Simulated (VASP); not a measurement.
# CuSiO3 with PBEsol: from relaxation to properties, part 5 of 6

What structure and properties does PBEsol give CuSiO3, and how near are they to the measured ones? The start is a computed cell from the Materials Project.

VASP 6.6.1; PBEsol, no spin polarisation; plane waves and PAW (Si, Cu, O).

Still holding for the runs below: This run has no spin polarisation, although Cu can carry a moment. Oxides and halides of Cu are often magnetic insulators, and a metal at this level, without U or exact exchange, may be an artefact.

So far. Step 5 (Bands along the symmetry lines (PBEsol)): Of the bands kept, 2 cross the Fermi level on this path. Step 6 (Density of states (PBEsol)): The finer mesh and the other smearing move the Fermi level by -0.02 eV from the 3×8×5 run, a small shift, which tests the Fermi level alone. Of the states within 0.3 eV of the Fermi level, the largest shares in the PAW spheres are Cu d 63 % and O p 23 %. The relaxed cell has a, b, c = 8.914, 2.869, 4.695 Å (conventional setting).

## Step 7: Zone-centre phonons (PBEsol) (continued)

OUTCAR, selected parts (step 7):

```text
   k-points           NKPTS =     72   k-points in BZ     NKDIM =     72   number of bands    NBANDS=     43

   NELECT =      66.0000    total number of electrons

  Total       -0.0137208     -0.2797706      0.0768518      0.0000000      0.0000000      0.0000000
  in kB       -0.1830759     -3.7329539      1.0254260      0.0000000      0.0000000      0.0000000
  external PRESSURE =      -0.9635346 kB  Pullay stress =       0.0000000 kB

 POSITION                                       TOTAL-FORCE (eV/Angst)
 -----------------------------------------------------------------------------------
      6.68547      1.43443      4.16507        -0.000000     -0.000000     -0.020445
      2.22849      1.43443      0.53040        -0.000000      0.000000      0.020445
      4.45698      0.00000      2.34774        -0.000000      0.000000      0.000000
      0.00000      0.00000      2.34774        -0.000000      0.000000      0.000000
      5.31966      1.43443      3.25713         0.026671      0.000000      0.017317
      3.59430      1.43443      1.43834        -0.026671      0.000000     -0.017317
      8.05128      1.43443      3.25713        -0.026671      0.000000      0.017317
      0.86268      1.43443      1.43834         0.026671     -0.000000     -0.017317
      2.22849      0.00000      4.37161        -0.000000      0.000000     -0.021707
      6.68547      0.00000      0.32387        -0.000000      0.000000      0.021707
 -----------------------------------------------------------------------------------
    total drift:                                0.000000      0.000000      0.000000

 Eigenvectors and eigenvalues of the dynamical matrix
 ----------------------------------------------------

   1 f  =   27.916643 THz   175.405439 2PiTHz  931.198964 cm-1   115.453905 meV
             X         Y         Z           dx          dy          dz
      6.685469  1.434432  4.165069     0.000000   -0.000000   -0.329259
      2.228490  1.434432  0.530405    -0.000000    0.000000    0.329259
      4.456980  0.000000  2.347737     0.000000    0.000000    0.000000
      0.000000  0.000000  2.347737    -0.000000    0.000000    0.000000
      5.319663  1.434432  3.257130     0.350541   -0.000000    0.267508
      3.594296  1.434432  1.438343    -0.350541    0.000000   -0.267508
      8.051275  1.434432  3.257130    -0.350541   -0.000000    0.267508
      0.862684  1.434432  1.438343     0.350541   -0.000000   -0.267508
      2.228490  0.000000  4.371606    -0.000000   -0.000000   -0.052059
      6.685469  0.000000  0.323867    -0.000000    0.000000    0.052059

   2 f  =   27.141250 THz   170.533501 2PiTHz  905.334638 cm-1   112.247139 meV
             X         Y         Z           dx          dy          dz
      6.685469  1.434432  4.165069     0.000000    0.000000    0.365035
      2.228490  1.434432  0.530405    -0.000000    0.000000    0.365035
      4.456980  0.000000  2.347737     0.058513   -0.000000    0.033860
      0.000000  0.000000  2.347737    -0.058513   -0.000000    0.033860
      5.319663  1.434432  3.257130    -0.348585    0.000000   -0.238224
      3.594296  1.434432  1.438343    -0.348585    0.000000   -0.238224
      8.051275  1.434432  3.257130     0.348585    0.000000   -0.238224
      0.862684  1.434432  1.438343     0.348585    0.000000   -0.238224
      2.228490  0.000000  4.371606    -0.000000   -0.000000   -0.075204
      6.685469  0.000000  0.323867     0.000000   -0.000000   -0.075204

   3 f  =   27.015658 THz   169.744386 2PiTHz  901.145354 cm-1   111.727734 meV
             X         Y         Z           dx          dy          dz
      6.685469  1.434432  4.165069     0.414192   -0.000000   -0.000000
      2.228490  1.434432  0.530405    -0.414192    0.000000   -0.000000
      4.456980  0.000000  2.347737    -0.000000    0.000000   -0.000000
      0.000000  0.000000  2.347737     0.000000    0.000000    0.000000
      5.319663  1.434432  3.257130    -0.325782   -0.000000   -0.240485
[...]
3.594296  1.434432  1.438343     0.000000   -0.041649    0.000000
      8.051275  1.434432  3.257130     0.000000   -0.041649   -0.000000
      0.862684  1.434432  1.438343     0.000000   -0.041649   -0.000000
      2.228490  0.000000  4.371606    -0.000000    0.579893   -0.000000
      6.685469  0.000000  0.323867    -0.000000    0.579893   -0.000000

   6 f  =   25.967379 THz   163.157853 2PiTHz  866.178520 cm-1   107.392401 meV
             X         Y         Z           dx          dy          dz
      6.685469  1.434432  4.165069    -0.000000    0.401691   -0.000000
      2.228490  1.434432  0.530405    -0.000000   -0.401691    0.000000
      4.456980  0.000000  2.347737    -0.000000    0.000000   -0.000000
      0.000000  0.000000  2.347737    -0.000000    0.000000    0.000000
      5.319663  1.434432  3.257130     0.000000    0.031455    0.000000
      3.594296  1.434432  1.438343     0.000000   -0.031455    0.000000
      8.051275  1.434432  3.257130     0.000000    0.031455   -0.000000
      0.862684  1.434432  1.438343     0.000000   -0.031455   -0.000000
      2.228490  0.000000  4.371606    -0.000000    0.580229   -0.000000
      6.685469  0.000000  0.323867    -0.000000   -0.580229    0.000000

   7 f  =   20.310090 THz   127.612058 2PiTHz  677.471675 cm-1    83.995745 meV
             X         Y         Z           dx          dy          dz
      6.685469  1.434432  4.165069    -0.000000   -0.000000   -0.364762
      2.228490  1.434432  0.530405     0.000000   -0.000000   -0.364762
      4.456980  0.000000  2.347737     0.061619    0.000000    0.084217
      0.000000  0.000000  2.347737    -0.061619    0.000000    0.084217
      5.319663  1.434432  3.257130    -0.165955   -0.000000   -0.106354
      3.594296  1.434432  1.438343    -0.165955   -0.000000   -0.106354
      8.051275  1.434432  3.257130     0.165955   -0.000000   -0.106354
      0.862684  1.434432  1.438343     0.165955   -0.000000   -0.106354
      2.228490  0.000000  4.371606     0.000000    0.000000    0.527593
      6.685469  0.000000  0.323867     0.000000    0.000000    0.527593

   8 f  =   20.159497 THz   126.665855 2PiTHz  672.448438 cm-1    83.372943 meV
             X         Y         Z           dx          dy          dz
      6.685469  1.434432  4.165069     0.000000   -0.000000   -0.391285
      2.228490  1.434432  0.530405    -0.000000    0.000000    0.391285
      4.456980  0.000000  2.347737     0.000000   -0.000000    0.000000
      0.000000  0.000000  2.347737    -0.000000   -0.000000    0.000000
      5.319663  1.434432  3.257130    -0.154162    0.000000   -0.090551
      3.594296  1.434432  1.438343     0.154162    0.000000    0.090551
      8.051275  1.434432  3.257130     0.154162    0.000000   -0.090551
      0.862684  1.434432  1.438343    -0.154162    0.000000    0.090551
      2.228490  0.000000  4.371606    -0.000000   -0.000000   -0.531944
      6.685469  0.000000  0.323867     0.000000    0.000000    0.531944

   9 f  =   18.119494 THz   113.848138 2PiTHz  604.401258 cm-1    74.936172 meV
             X         Y         Z           dx          dy          dz
      6.685469  1.434432  4.165069     0.000000    0.134686   -0.000000
      2.228490  1.434432  0.530405    -0.000000    0.134686    0.000000
      4.456980  0.000000  2.347737     0.000000    0.331541   -0.000000
      0.000000  0.000000  2.347737    -0.000000    0.331541    0.000000
      5.319663  1.434432  3.257130     0.000000   -0.430976    0.000000
      3.594296  1.434432  1.438343     0.000000   -0.430976   -0.000000
      8.051275  1.434432  3.257130     0.000000   -0.430976   -0.000000
      0.862684  1.434432  1.438343     0.000000   -0.430976    0.000000
      2.228490  0.000000  4.371606     0.000000    0.021452    0.000000
      6.685469  0.000000  0.323867    -0.000000    0.021452   -0.000000
    [... 271 further lines ...]
      2.228490  0.000000  4.371606     0.215303   -0.000000   -0.000000
      6.685469  0.000000  0.323867     0.215303   -0.000000   -0.000000

 ELASTIC MODULI CONTR FROM IONIC RELAXATION (kBar)
 Direction    XX          YY          ZZ          XY          YZ          ZX
 --------------------------------------------------------------------------------
 XX       -2636.8839   -475.9101  -1208.6780     -0.0000      0.0000     -0.0000
 YY        -475.9101  -1739.4236  -1149.8974     -0.0000      0.0000     -0.0000
 ZZ       -1208.6780  -1149.8974  -1208.5120     -0.0000      0.0000     -0.0000
 XY          -0.0000     -0.0000     -0.0000    -27.5330      0.0000      0.0000
 YZ           0.0000      0.0000      0.0000      0.0000  -1283.3439     -0.0000
 ZX          -0.0000      0.0000     -0.0000      0.0000     -0.0000  -1451.3351
 --------------------------------------------------------------------------------

[... 7 parts as in an earlier step ...]

[... 3 further parts left out ...]
```

Energies printed during the response cycles are not total energies of the cell.

Numbers from this step:

```yaml
bands: 43
pressure_of_the_cell: -0.09635 GPa
largest_force_of_the_cell: 0.03180 eV/Å
fermi_energy: 3.846 eV
```

Modes at Γ, with each element's share of the kinetic energy:

```csv
mode,frequency (cm⁻¹),symmetry,Si %,Cu %,O %
1,-3.1,acoustic,18,49,33
2,-1.2,acoustic,20,46,34
3,-0.5,acoustic,20,46,34
4,33.7,Bu,6,57,37
5,115.2,Bg,8,0,92
6,120.6,Au,0,74,26
7,131.3,Bu,7,83,10
8,169.8,Bg,58,0,42
9,212.2,Ag,34,0,66
10,212.9,Bg,17,0,83
11,226.7,Bu,2,30,67
12,239.1,Bu,44,32,23
13,271.5,Bu,1,51,47
14,298.7,Bu,3,55,42
15,317.1,Ag,14,0,86
16,338.1,Bu,16,13,70
17,428.2,Bg,0,0,100
18,469.3,Bg,9,0,91
19,500.7,Bu,35,12,53
20,518.8,Bg,41,0,59
21,588.8,Au,0,26,74
22,604.4,Bu,4,22,74
23,672.4,Ag,31,0,69
24,677.5,Bu,27,2,71
25,866.2,Bg,32,0,68
26,866.9,Bu,32,0,68
27,867.9,Bu,38,0,62
28,901.1,Bg,34,0,66
29,905.3,Bu,27,1,72
30,931.2,Ag,22,0,78
```

Displacements in mode 4 (33.7 cm⁻¹), the largest set to 1:
```
Si1 -0.47  0.00  0.00
Si2 -0.47  0.00  0.00
Cu3  0.23  0.00 -0.96
Cu4  0.23  0.00  0.96
O5   0.11  0.00 -0.87
O6   0.11  0.00 -0.87
O7   0.11  0.00  0.87
O8   0.11  0.00  0.87
O9  -1.00  0.00  0.00
O10 -1.00  0.00  0.00
```

Displacements in mode 6 (120.6 cm⁻¹), the largest set to 1:
```
Si1  0.00  0.00  0.00
Si2  0.00  0.00  0.00
Cu3  0.00 -1.00  0.00
Cu4  0.00  1.00  0.00
O5   0.00 -0.83  0.00
O6   0.00 -0.83  0.00
O7   0.00  0.83  0.00
O8   0.00  0.83  0.00
O9   0.00  0.00  0.00
O10  0.00  0.00  0.00
```

The three acoustic modes lie within 3.1 cm⁻¹ of zero, and all others are real. By the characters of their eigenvectors the optical modes sort into (cm⁻¹) Raman active: Bg 115, Bg 170, Ag 212, Bg 213, Ag 317, Bg 428, Bg 469, Bg 519, Ag 672, Bg 866 and more; infrared active: Bu 34, Bu 131, Bu 227, Bu 239, Bu 271, Bu 299, Bu 338, Bu 501, Bu 604, Bu 677 and more; silent: Au 121, Au 589. B labels carry no number here, since it depends on the setting of the axes. With a centre of inversion no mode is active in both.

Wall times in the study that this comes from, which may hold more runs than are used here (VASP, PBEsol, CuSiO3, 10 atoms, cutoff 520 eV), all on 8 MPI ranks of AMD EPYC 9R45 (Zen 5), shared host:

| run | k-mesh | runs | wall time |
| --- | --- | --- | --- |
| cell relaxation | 3×8×5 | 2 | 22 s to 4.7 min each |
| SCF | 3×8×5 | 1 | 22 s |
| SCF and bands | 3×8×5 | 1 | 84 s |
| SCF and DOS | 4×11×7 | 1 | 53 s |
| DFPT phonons | 4×10×7 | 1 | 27 min |
| SCF and field gradients | 3×8×5 | 1 | 25 s |

(Part 5 of 6 ends here.)

[Lines on the potential files, build, host, timing and source positions are cut from VASP's logs without a mark.]

[Logs are printed without paths, hosts, clocks, repeated set-up lines and the standing remarks that a program may print on its own settings, such as how far it seeks lower states.]

[Hosts, paths, dates, database ids (printed as entryN), source tags and the programs' standing remarks are cut or masked in the printed files.]

[A measured line is paired with the nearest computed mode of its activity, which favours agreement.]

[In band tables of VASP the shares of atoms and orbitals are scaled to a sum of 1 inside the atoms' spheres.]
